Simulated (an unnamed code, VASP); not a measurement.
# VSe2 in two plane-wave programs, part 2 of 3

One calculation is typed for both programs; each brings its own data sets and cutoff. How far apart do they land?

VASP 6.6.1 and the unnamed code.

So far: Starting point; VASP: single point, PBE.

The database entry behind the starting cell differs from later determinations by our own check (c about 0.5 % long), so it need not match the best structure at ambient conditions.

**3. The unnamed code: single point, PBE**

Level of this step: the unnamed code beside VASP: Kohn-Sham DFT, plane waves, PBE (unnamed code).

The unnamed code runs on its default PAW (the set named soft_2) files.

The same cell, functional, mesh and smearing now go to the unnamed code, which takes its cutoff from its data sets.

File input.yaml:

```yaml
crystal:
  lattice:
    - [3.3550020656, 0.0, 0.0]
    - [-1.6775010328, 2.9055170186, 0.0]
    - [0.0, 0.0, 24.201]
  atoms:
    - { symbol: Se, position: [0.66666667, 0.33333333, 0.30990455] }
    - { symbol: Se, position: [0.33333333, 0.66666667, 0.43663485] }
    - { symbol: Se, position: [0.66666667, 0.33333333, 0.56336515] }
    - { symbol: Se, position: [0.33333333, 0.66666667, 0.69009545] }
    - { symbol: V, position: [0.0, 0.0, 0.3732697], spin: 2.0 }
    - { symbol: V, position: [0.0, 0.0, 0.6267303], spin: 2.0 }
hamiltonian:
  xc: pbe
  pseudopotentials: { kind: paw }
magnetization:
  spin_polarized: true
kpoints:
  mp_grid: { grid: [9, 9, 1] }
scf:
  occupations: { method: gaussian, width: 0.05 }
  n_extra_bands: 9
efield:
  axis: 3
  dipole_correction: true
  ramp_width: 0.04
output:
  forces: true
  eigenvalues: true
```

On the command line:

```console
$ dft run input.yaml --threads 4 --pin off --max-ram 9216MiB --backend cpu --events-out ev --progress --plain --runs-dir out
```

Numbers of over 12 decimals in the logs are rounded to 6 here.

The program printed:

```text
Warning: the band count 54 (scf.n_extra_bands) hosts the net moment |M| = 4.0000 μB (N_el = 90) but caps the reachable moment at 2·n_bands − N_el = 18.0000 μB, below the 57 bands that the automatic rule leaves for it — a moment growing past the seed, or the majority channel's smearing tail, pins there with fewer empty majority states than that count leaves; raise or omit scf.n_extra_bands unless the cap is intended
scf.n_extra_bands = 9 over 45 filled bands (N_el = 90.0): the run solves 54 bands
Engine: dft, aarch64-unknown-linux-gnu
Pseudopotentials: kind: paw
Pseudopotential: Se, paw, valence charge 16, recommended cutoff 420 eV (normal), Se.paw
Pseudopotential: V, paw, valence charge 13, recommended cutoff 420 eV (normal), V.paw
Functional definition: PBE
  parameter kappa = 0.804
  parameter beta = 0.066725
  exchange = pbe_x(kappa = kappa, mu = beta*pi^2/3)
  correlation = pbe_c(beta = beta)
Crystal: 6 atoms, lattice volume = 235.912 Å³
Basis set: ecut = 420 eV, 4641 PW (Γ), exchange–correlation on 48×48×324 points (8 copies of the dense FFT grid, shifted against one another)
Bands: 54, of which v1, the nominal top of the filled ones, is band 45 counted from 1 (44 counted from 0)
Symmetry: 6 space group operations
k-points: 12 of 81 (time reversal used)
Non-local potential: Se, projectors of the file, l = 0: 2, l = 1: 2, l = 2: 3, l = 3: 1
Non-local potential: V, projectors of the file, l = 0: 3, l = 1: 2, l = 2: 3, l = 3: 1
PAW form: soft (Blöchl's): semilocal exchange-correlation on the pseudo side does not see the compensation charge
PAW one-centre angular grid: Se, 590 points (default); XC on 64 Gauss nodes
PAW one-centre angular grid: V, 590 points (default); XC on 64 Gauss nodes
Initial density: superposition of atomic densities (neutral atoms: chi_scale 0, normalization atom)
Starting moments: Σ|m| = 4 μB on 2 of 6 sites
Initial wavefunctions: pseudopotential atomic-orbital guess
Functional: x = pbe(κ = 0.804, μ = 0.219515), c = pbe(β = 0.066725)
SCF iter   1: F=—  HF=-27706.835136 eV  |F-HF|=—  |Δ(HF+E_count)|=         —  Δρ=4.55e-2 (↑4.55e-2 ↓2.30e-2)  dr2=3.17e0  dr2_m=2.17e0  M=1.292 μB ∫|m|=1.709 μB  β_m=0.44  ethr=3.10e-3  p=0.000 e·Å  D=2.56e-13 V/Å  ΔV_dip=-0.00 eV  dr2_dipole=8.93e-7  V_vac-E_F(+/−)=6.14/6.14 eV  ⟨swp⟩=8.6  Hψ=5020  notcnv=0
Mixer restart at iter 1: flushing history
efield: sawtooth ramp at fractional position 0.9800 (placed from the atoms, in the widest stretch of the axis that holds none; the zero of the levels goes with the place), width 0.0400; the density the first Hamiltonian is built on has a dipole p = 0.000 e·Å; the dipole correction subtracts the counter field D = 2.56e-13 V/Å, which shifts the + side's vacuum level by -0.00 eV against the − side's; the planar-averaged density in the ramp window peaks in size at 6.5e-6 e/Å³
preconditioner: auto → LDOS  [metal: Δε(μ)=0.015 eV  Ē_g=7.528 eV  σ=0.050 eV  W_gap=0.17  n_scr=58 (ndim 8)  ℏωp=14.1 eV  f_vac=0.487  D(μ)=4.42/eV (n_scr^D=14)]
spin=Collinear: LDOS preconditioning applied to the charge; magnetization (m = ρ↑ − ρ↓) channel mixes plain (no charge-response kernel on spin).
SCF iter   2: F=—  HF=-27705.747208 eV  |F-HF|=—  |Δ(HF+E_count)|=    1.09e0  Δρ=2.71e-2 (↑2.71e-2 ↓1.42e-2)  dr2=1.02e0  dr2_m=7.78e-1  M=1.195 μB ∫|m|=1.576 μB  β_m=0.52  ethr=3.10e-3  p=-0.000 e·Å  D=-6.91e-5 V/Å  ΔV_dip=0.00 eV  dr2_dipole=3.03e-7  V_vac-E_F(+/−)=5.57/5.57 eV  ⟨swp⟩=2.0  Hψ=1813  notcnv=1  defer=90
density mixer auto → msr1: a metal under ldos (density of states about μ 1.23 of a free-electron gas's, 58 screened modes)
SCF iter   3: F=—  HF=-27705.247909 eV  |F-HF|=—  |Δ(HF+E_count)|=   4.99e-1  Δρ=2.53e-3 (↑2.25e-3 ↓2.53e-3)  dr2=3.27e-2  dr2_m=3.06e-4  M=1.183 μB ∫|m|=1.511 μB  β_m=0.57  ethr=1.13e-3  p=0.000 e·Å  D=2.03e-5 V/Å  ΔV_dip=-0.00 eV  dr2_dipole=5.44e-6  V_vac-E_F(+/−)=5.05/5.05 eV  ⟨swp⟩=2.0  Hψ=1734  notcnv=0  defer=90
SCF iter   4: F=—  HF=-27705.265316 eV  |F-HF|=—  |Δ(HF+E_count)|=   1.74e-2  Δρ=2.92e-3 (↑2.76e-3 ↓2.92e-3)  dr2=2.29e-3  dr2_m=1.60e-2  M=1.312 μB ∫|m|=1.670 μB  β_m=0.79  ethr=3.63e-5  p=-0.000 e·Å  D=-1.12e-5 V/Å  ΔV_dip=0.00 eV  dr2_dipole=3.97e-7  V_vac-E_F(+/−)=5.00/5.00 eV  ⟨swp⟩=2.0  Hψ=1882  notcnv=0  defer=92
SCF iter   5: F=—  HF=-27705.276413 eV  |F-HF|=—  |Δ(HF+E_count)|=   1.11e-2  Δρ=1.41e-3 (↑1.41e-3 ↓1.23e-3)  dr2=1.18e-3  dr2_m=3.46e-3  M=1.417 μB ∫|m|=1.845 μB  β_m=0.89  ethr=2.55e-6  p=0.000 e·Å  D=6.44e-5 V/Å  ΔV_dip=-0.00 eV  dr2_dipole=8.53e-7  V_vac-E_F(+/−)=4.99/4.99 eV  ⟨swp⟩=2.1  Hψ=2382  notcnv=0  defer=92
SCF iter   6: F=—  HF=-27705.277902 eV  |F-HF|=—  |Δ(HF+E_count)|=   1.49e-3  Δρ=3.85e-4 (↑3.10e-4 ↓3.85e-4)  dr2=1.56e-3  dr2_m=1.69e-4  M=1.463 μB ∫|m|=1.937 μB  β_m=0.77  ethr=1.31e-6  p=-0.000 e·Å  D=-7.61e-5 V/Å  ΔV_dip=0.00 eV  dr2_dipole=1.17e-7  V_vac-E_F(+/−)=5.01/5.00 eV  ⟨swp⟩=2.2  Hψ=2396  notcnv=0  defer=92
SCF iter   7: F=—  HF=-27705.277723 eV  |F-HF|=—  |Δ(HF+E_count)|=   1.79e-4  Δρ=9.09e-5 (↑6.18e-5 ↓9.09e-5)  dr2=1.68e-5  dr2_m=1.12e-5  M=1.471 μB ∫|m|=1.957 μB  β_m=0.82  ethr=1.31e-6  p=-0.000 e·Å  D=-8.43e-7 V/Å  ΔV_dip=0.00 eV  dr2_dipole=1.03e-8  V_vac-E_F(+/−)=5.01/5.01 eV  ⟨swp⟩=2.0  Hψ=1669  notcnv=0  defer=92
SCF iter   8: F=—  HF=-27705.277735 eV  |F-HF|=—  |Δ(HF+E_count)|=   1.28e-5  Δρ=3.94e-5 (↑3.94e-5 ↓2.59e-5)  dr2=4.99e-6  dr2_m=2.03e-6  M=1.474 μB ∫|m|=1.966 μB  β_m=0.76  ethr=1.87e-8  p=0.000 e·Å  D=1.32e-6 V/Å  ΔV_dip=-0.00 eV  dr2_dipole=1.20e-10  V_vac-E_F(+/−)=5.01/5.01 eV  ⟨swp⟩=3.1  Hψ=2552  notcnv=0  defer=92
SCF iter   9: F=—  HF=-27705.538313 eV  |F-HF|=—  |Δ(HF+E_count)|=         —  Δρ=2.15e-2 (↑2.15e-2 ↓2.10e-2)  dr2=1.99e-2  dr2_m=9.74e-1  M=0.254 μB ∫|m|=1.317 μB  β_m=1.00  ethr=5.55e-9  p=-0.000 e·Å  D=-2.79e-6 V/Å  ΔV_dip=0.00 eV  dr2_dipole=1.06e-2  V_vac-E_F(+/−)=5.01/5.01 eV  ⟨swp⟩=2.5  Hψ=1910  notcnv=0  defer=92
[...]
SCF iter  16: F=—  HF=-27705.277425 eV  |F-HF|=—  |Δ(HF+E_count)|=   1.59e-6  Δρ=6.66e-5 (↑5.34e-5 ↓6.66e-5)  dr2=4.24e-5  dr2_m=7.09e-6  M=-0.010 μB ∫|m|=1.849 μB  β_m=0.79  ethr=4.02e-8  p=-0.000 e·Å  D=-1.26e-5 V/Å  ΔV_dip=0.00 eV  dr2_dipole=1.43e-5  V_vac-E_F(+/−)=4.97/4.97 eV  ⟨swp⟩=2.2  Hψ=2079  notcnv=0  defer=92
SCF iter  17: F=—  HF=-27705.277425 eV  |F-HF|=—  |Δ(HF+E_count)|=   3.37e-7  Δρ=4.14e-5 (↑4.14e-5 ↓3.90e-5)  dr2=1.87e-5  dr2_m=3.26e-6  M=-0.008 μB ∫|m|=1.848 μB  β_m=0.79  ethr=4.02e-8  p=0.000 e·Å  D=5.49e-5 V/Å  ΔV_dip=-0.00 eV  dr2_dipole=8.70e-6  V_vac-E_F(+/−)=4.97/4.97 eV  ⟨swp⟩=1.5  Hψ=1374  notcnv=0  defer=92
SCF iter  18: F=—  HF=-27705.277426 eV  |F-HF|=—  |Δ(HF+E_count)|=   8.58e-7  Δρ=2.51e-5 (↑2.39e-5 ↓2.51e-5)  dr2=1.05e-6  dr2_m=1.25e-6  M=-0.004 μB ∫|m|=1.844 μB  β_m=0.89  ethr=2.07e-8  p=-0.000 e·Å  D=-4.09e-6 V/Å  ΔV_dip=0.00 eV  dr2_dipole=3.96e-7  V_vac-E_F(+/−)=4.97/4.97 eV  ⟨swp⟩=2.0  Hψ=1551  notcnv=0  defer=92
SCF iter  19: F=—  HF=-27705.277427 eV  |F-HF|=—  |Δ(HF+E_count)|=         —  Δρ=1.38e-5 (↑1.38e-5 ↓1.30e-5)  dr2=2.10e-7  dr2_m=3.66e-7  M=-0.002 μB ∫|m|=1.843 μB  ethr=1.16e-9  p=0.000 e·Å  D=5.59e-6 V/Å  ΔV_dip=-0.00 eV  dr2_dipole=3.99e-10  V_vac-E_F(+/−)=4.97/4.97 eV  ⟨swp⟩=2.6  Hψ=2214  notcnv=0  defer=92
Mixer restart at iter 19: flushing history
SCF iter  20: F=—  HF=-27705.277736 eV  |F-HF|=—  |Δ(HF+E_count)|=         —  Δρ=1.27e-5 (↑1.27e-5 ↓9.90e-6)  dr2=1.37e-7  dr2_m=2.62e-7  M=1.475 μB ∫|m|=1.968 μB  β_m=0.89  ethr=5.55e-9  p=-0.000 e·Å  D=-2.79e-6 V/Å  ΔV_dip=0.00 eV  dr2_dipole=6.48e-10  V_vac-E_F(+/−)=5.01/5.01 eV  ⟨swp⟩=4.4  Hψ=2444  notcnv=0  defer=92
SCF iter  21: F=—  HF=-27705.277736 eV  |F-HF|=—  |Δ(HF+E_count)|=   2.38e-7  Δρ=7.70e-6 (↑5.73e-6 ↓7.70e-6)  dr2=9.29e-8  dr2_m=8.75e-8  M=1.475 μB ∫|m|=1.968 μB  β_m=0.95  ethr=1.52e-10  p=0.000 e·Å  D=2.86e-6 V/Å  ΔV_dip=-0.00 eV  dr2_dipole=1.10e-9  V_vac-E_F(+/−)=5.01/5.01 eV  ⟨swp⟩=2.8  Hψ=2787  notcnv=0  defer=92
SCF iter  22: F=—  HF=-27705.277736 eV  |F-HF|=—  |Δ(HF+E_count)|=   4.69e-8  Δρ=5.26e-6 (↑5.26e-6 ↓3.26e-6)  dr2=9.23e-8  dr2_m=3.14e-8  M=1.475 μB ∫|m|=1.969 μB  β_m=0.97  ethr=1.03e-10  p=-0.000 e·Å  D=-3.53e-6 V/Å  ΔV_dip=0.00 eV  dr2_dipole=2.93e-9  V_vac-E_F(+/−)=5.01/5.01 eV  ⟨swp⟩=2.0  Hψ=2188  notcnv=0  defer=92
SCF iter  23: F=—  HF=-27705.277736 eV  |F-HF|=—  |Δ(HF+E_count)|=   1.19e-8  Δρ=1.03e-6 (↑9.27e-7 ↓1.03e-6)  dr2=6.36e-8  dr2_m=8.76e-10  M=1.475 μB ∫|m|=1.969 μB  β_m=0.83  ethr=1.03e-10  p=0.000 e·Å  D=1.86e-6 V/Å  ΔV_dip=-0.00 eV  dr2_dipole=1.72e-9  V_vac-E_F(+/−)=5.01/5.01 eV  ⟨swp⟩=2.3  Hψ=1951  notcnv=0  defer=92
SCF iter  24: F=-27705.277736 eV  HF=-27705.277736 eV  |F-HF|=7.42e-10  |Δ(HF+E_count)|=   3.18e-9  Δρ=5.33e-7 (↑5.33e-7 ↓3.99e-7)  dr2=2.32e-9  dr2_m=3.75e-10  M=1.475 μB ∫|m|=1.969 μB  ethr=7.07e-11  p=0.000 e·Å  D=1.23e-7 V/Å  ΔV_dip=-0.00 eV  dr2_dipole=4.76e-12  V_vac-E_F(+/−)=5.01/5.01 eV  ⟨swp⟩=7.8  Hψ=4783  notcnv=0
SCF 1 converged in 24 iterations: F = -27705.277736 eV  dr2 = 2.32e-9
  greatest PAW one-centre occupation: 1.000 electrons in one spin orbital (limit 2), on the Se atom at site 2 (counted from 0), in its partial waves of l = 2
SCF converged after 24 iterations
Magnetization: 1.4750 μB (45.7375 up, 44.2625 down)
Absolute magnetization: 1.9607 μB (∫|ρ↑−ρ↓|, with the PAW one-centre terms)
Spin contamination: 0.0602 ħ² per cell (⟨S²⟩ above its minimum at these occupations)
Per-site moments (μB) at R_I (Å): [(-0.040506, 1.019103), (-0.039471, 1.019103), (-0.039471, 1.019103), (-0.040505, 1.019103), (0.709842, 1.019103), (0.709841, 1.019103)]
Free energy (F): -27705.277736 eV
Harris-Foulkes:  -27705.277736 eV  (|F-HF|=7.42e-10)
Internal energy: -27705.274866 eV  (E = F + TS)
E sigma→0 (E₀):  -27705.276301 eV
Entropy (-TS):   -0.002870 eV (-0.478 meV/atom)
Fermi energy:    3.044159 eV
Dipole field:    D = -0.000003 V/Å  (p = -0.000003 e·Å, saw-weighted, corrected)
Work function:   Φ+ = 5.0066 eV   Φ− = 5.0066 eV
Levels:          The Fermi level and band energies are counted from a zero that moves with the ramp; work functions are not
--- Per-component energies (eV) ---
  E_band       = -2536.652852
  E_kinetic    = 1147.566138
  E_local      = -93981.768266  (includes V_loc(G=0)·N_el)
  E_nonlocal   = -2473.835975
  E_hartree    = 46507.791873
  E_xc         = -678.953188
  E_vxc        = -725.057174  (∫ρ·V_xc dr)
  E_paw        = -9870.415931  (= ΣΔE_a)
  E_vpaw       = 480.868121  (= ΣTr[D̂ρ^β])
  E_aug_tail   = -0.001650  (compensation charges beyond the density's cutoff)
  E_efield     = 0.000000  (sawtooth field / dipole correction)
  E_vefield    = 0.000000  (∫n·V_field dr)
  E_ewald      = 31644.342135
  E_smearing   = -0.002870  (= −TS)
  E_closure    = 0.000000  (closes the sum)
  Σ components = -27705.277736   (vs F -27705.277736, Δ=0.00e0)
--- Forces (eV/Å), atoms counted from 1 ---
  atom   1  Se    -0.00000000     0.00000000    -0.51363209
  atom   2  Se     0.00000000    -0.00000000     0.33605117
  atom   3  Se    -0.00000000     0.00000000    -0.33605051
  atom   4  Se     0.00000000    -0.00000000     0.51363241
  atom   5  V      0.00000000    -0.00000000     0.07483426
  atom   6  V     -0.00000000     0.00000000    -0.07483794
  max |Σ_I F_I| component: 2.69e-6 eV/Å
--- Band table (eV; the first three rows and the last of 24) ---
  k-point 0 ↑: bands = [... 41 lower, 2.4850, 2.4883, 2.4883, 2.6866, 3.1614, 3.7296, 3.7296, 3.8131, ... 5 higher]
  k-point 1 ↑: bands = [... 41 lower, 2.0571, 2.1850, 2.2097, 2.5927, 2.7995, 3.6001, 3.8722, 3.8941, ... 5 higher]
  k-point 2 ↑: bands = [... 41 lower, 1.7800, 1.8324, 1.9458, 2.3732, 2.5167, 3.5714, 3.8679, 3.8856, ... 5 higher]
  k-point 11 ↓: bands = [... 41 lower, 0.2380, 0.4393, 0.4393, 4.1159, 4.1177, 4.1338, 4.1338, 4.3293, ... 5 higher]
```

Elapsed: 18 s, on 4 threads of Arm Neoverse V1, shared host; peak memory 0.82 GiB; 69 s of CPU time.

Reading the cycles: dr2 is the Hartree energy of the density residual (eV), the measure of convergence; HF is the Harris–Foulkes estimate of the energy, which meets the free energy F at convergence.

**4. Side by side**

Known differences besides the potentials themselves: the data sets hold 90 valence electrons in the unnamed code (default PAW (the set named soft_2) files) and 34 in VASP; the cutoff is 420 eV in the unnamed code and 350 eV in VASP (PREC = Normal); site moments are counted in spheres of each program's own size. Total energies have different zeros and are not compared.

The two programs side by side:

```
                                   quantity  unnamed  VASP  difference
                          total moment (μB)    1.47  1.49       -0.01
                          moment on V5 (μB)    0.71  0.82       -0.11
                          moment on V6 (μB)    0.71  0.82       -0.11
 work function, lower of the two faces (eV)    5.01  5.03       -0.03
work function, higher of the two faces (eV)    5.01  5.03       -0.03
```

Forces (eV/Å; atoms numbered as in POSCAR):

```
atom       unnamed x, y, z          VASP x, y, z
 Se1  0.000, 0.000, -0.514  0.000, 0.000, -0.484
 Se2   0.000, 0.000, 0.336   0.000, 0.000, 0.311
 Se3  0.000, 0.000, -0.336  0.000, 0.000, -0.311
 Se4   0.000, 0.000, 0.514   0.000, 0.000, 0.484
  V5   0.000, 0.000, 0.075   0.000, 0.000, 0.075
  V6  0.000, 0.000, -0.075  0.000, 0.000, -0.075
```

The forces differ by 13 meV/Å r.m.s., which is 6.6 % of the r.m.s. force of 0.19 eV/Å (both taken over all components). VASP's log warns that it found no field-free region in the vacuum, so its work functions are uncertain.

**5. Further runs**

Further runs change the set-up of one program: the unnamed code's method, potentials or start, or VASP's data sets, cutoff or form of LDA. The table gives the unnamed code less VASP for each quantity, since a change that brings one quantity closer may part another.

```
                                        run  r.m.s. force difference (meV/Å)  total moment (μB)  work function, lower of the two faces (eV)  work function, higher of the two faces (eV)
                                   as above                               13             -0.011                                      -0.025                                       -0.025
   unnamed's larger PAW set (cutoff 930 eV)                               13            -0.0065                                      -0.025                                       -0.025
norm-conserving potentials (cutoff 1170 eV)                               13              0.018                                      0.0061                                       0.0062
```

Wall times of the further runs, in the table's order: the unnamed code 88 s and the unnamed code 66 s, on 4 threads of Arm Neoverse V1, shared host.

**6. VASP: single point, RPBE**

With cell and atoms fixed, the geometry can't cause a difference; cores, projectors, grids and the points listed under the comparison can.

File INCAR:

```
SYSTEM = VSe2
PREC = Normal
ENCUT = 350
EDIFF = 1E-06
NELM = 120
ISMEAR = 0
SIGMA = 0.05
LREAL = .FALSE.
ALGO = Normal
GGA = RP
NBANDS = 29
ISPIN = 2
MAGMOM = 0 0 0 0 2 2
LASPH = .TRUE.
LMAXMIX = 4
LORBIT = 11
LWAVE = .FALSE.
LCHARG = .FALSE.
KPAR = 4
IDIPOL = 3
LDIPOL = .TRUE.
DIPOL = 0.5 0.5 0.5
LVHAR = .TRUE.
LVACPOTAV = .TRUE.
```

File POSCAR:

```
VSe2
1.0
    3.3550020656      0.0000000000      0.0000000000
   -1.6775010328      2.9055170186      0.0000000000
    0.0000000000      0.0000000000     24.2010000000
Se V
4 2
Direct
    0.6666666700      0.3333333300      0.3099045500
    0.3333333300      0.6666666700      0.4366348500
    0.6666666700      0.3333333300      0.5633651500
    0.3333333300      0.6666666700      0.6900954500
    0.0000000000      0.0000000000      0.3732697000
    0.0000000000      0.0000000000      0.6267303000
```

File KPOINTS:

```
Automatic mesh
0
Gamma
9 9 1
0 0 0
```

Potentials, in the order of the species: Se and V (PBE family, release 64).

On the command line:

```console
$ mpirun -np 4 vasp_std
```

The program printed:

```text
[banner, memory and clock lines left out]
running    4 mpi-ranks, on    1 nodes
[...]
|                                                                             |
|               ----> ADVICE to this user running VASP <----                  |
|                                                                             |
|     You enforced a specific xc type in the INCAR file but a different       |
|     [... a line on the potential file left out ...]
|     I HOPE YOU KNOW WHAT YOU ARE DOING!                                     |
|                                                                             |

 LDA part: xc-table for (Slater+PW92), standard interpolation
 POSCAR, INCAR and KPOINTS ok, starting setup
[...]
entering main loop
       N       E                     dE             d eps       ncg     rms          rms(c)
DAV:   1     0.267670373070E+03    0.26767E+03   -0.92895E+03  1392   0.716E+02
DAV:   2     0.104334658392E+02   -0.25724E+03   -0.23717E+03  1455   0.198E+02
DAV:   3    -0.363230353973E+02   -0.46757E+02   -0.44192E+02  1987   0.947E+01
DAV:   4    -0.387465986977E+02   -0.24236E+01   -0.23993E+01  1851   0.261E+01
[...]
DAV:  26    -0.336112484489E+02   -0.62222E-05   -0.23148E-06  1376   0.115E-02    0.133E-03
DAV:  27    -0.336112515469E+02   -0.30980E-05   -0.13174E-06  1277   0.776E-03    0.113E-03
DAV:  28    -0.336112525263E+02   -0.97947E-06   -0.45020E-07  1134   0.354E-03
 [... a notice as in an earlier step ...]

   1 F= -.33611253E+02 E0= -.33610331E+02  d E =-.184218E-02  mag=     1.5071
```

From OUTCAR (step 6):

```text
  Total        2.9329009      2.9329009      4.6220170      0.0000000      0.0000000     -0.0000000
  in kB       19.9185835     19.9185835     31.3900924      0.0000000      0.0000000     -0.0000000
  external PRESSURE =      23.7424198 kB  Pullay stress =       0.0000000 kB

 POSITION                                       TOTAL-FORCE (eV/Angst)
 -----------------------------------------------------------------------------------
      1.67750      0.96851      7.50000         0.000000      0.000000     -0.683086
     -0.00000      1.93701     10.56700        -0.000000      0.000000      0.399203
      1.67750      0.96851     13.63400         0.000000      0.000000     -0.399203
     -0.00000      1.93701     16.70100        -0.000000      0.000000      0.683086
      0.00000      0.00000      9.03350        -0.000000     -0.000000      0.067962
      0.00000      0.00000     15.16750        -0.000000     -0.000000     -0.067962
 -----------------------------------------------------------------------------------
    total drift:                                0.000000     -0.000000     -0.000000

  FREE ENERGIE OF THE ION-ELECTRON SYSTEM (eV)
  ---------------------------------------------------
  free  energy   TOTEN  =       -33.6112525263 eV

  energy  without entropy=      -33.6094103447  energy(sigma->0) =      -33.61033144

 magnetization (x)
# of ion       s       p       d       tot
------------------------------------------
    1       -0.002  -0.061   0.005  -0.059
    2       -0.001  -0.061   0.005  -0.058
    3       -0.001  -0.061   0.005  -0.058
    4       -0.002  -0.061   0.005  -0.059
    5        0.014   0.008   0.829   0.851
    6        0.014   0.008   0.829   0.851
--------------------------------------------------
tot          0.021  -0.229   1.676   1.468

[... 2 parts as in an earlier step ...]

[... 1 further part left out ...]
[key lines of the parts left out:]
E-fermi :  -0.0275
```

**7. The unnamed code: single point, RPBE**

The same cell, functional, mesh and smearing now go to the unnamed code, which takes its cutoff from its data sets.

Edit input.yaml of step 3 so:

```diff
@@ -13,3 +13,3 @@
 hamiltonian:
-  xc: pbe
+  xc: rpbe
   pseudopotentials: { kind: paw }
```

On the command line:

```console
$ dft run input.yaml --threads 4 --pin off --max-ram 9216MiB --backend cpu --events-out ev --progress --plain --runs-dir out
```

The program printed:

```text
[...]
Crystal: 6 atoms, lattice volume = 235.912 Å³
Basis set: ecut = 420 eV, 4641 PW (Γ), exchange–correlation on 48×48×324 points (8 copies of the dense FFT grid, shifted against one another)
[...]
k-point 1 ↑: bands = [... 41 lower, 2.1502, 2.2651, 2.2890, 2.6739, 2.8798, 3.7019, 3.9668, 3.9863, ... 5 higher]
  k-point 2 ↑: bands = [... 41 lower, 1.8665, 1.9175, 2.0346, 2.4539, 2.5960, 3.6697, 3.9570, 3.9775, ... 5 higher]
  k-point 11 ↓: bands = [... 41 lower, 0.3304, 0.5281, 0.5281, 4.2736, 4.2754, 4.2830, 4.2830, 4.4731, ... 5 higher]
[key lines of the parts left out:]
SCF converged after 24 iterations
Magnetization: 1.5050 μB (45.7525 up, 44.2475 down)
Free energy (F): -27738.168752 eV
Fermi energy:    3.141401 eV
Dipole field:    D = 0.000004 V/Å  (p = 0.000005 e·Å, saw-weighted, corrected)
Work function:   Φ+ = 4.9135 eV   Φ− = 4.9136 eV
```

The job ended after 19 s (4 threads; peak memory 0.82 GiB; 72 s of CPU time).

(Continued in part 3 of 3.)

[Lines on the potential files, build, host, timing and source positions are cut from VASP's logs without a mark.]

[Logs are printed without paths, hosts, clocks, repeated set-up lines and the standing remarks that a program may print on its own settings, such as how far it seeks lower states.]

[Hosts, paths, dates, database ids (printed as entryN), source tags and the programs' standing remarks are cut or masked in the printed files.]
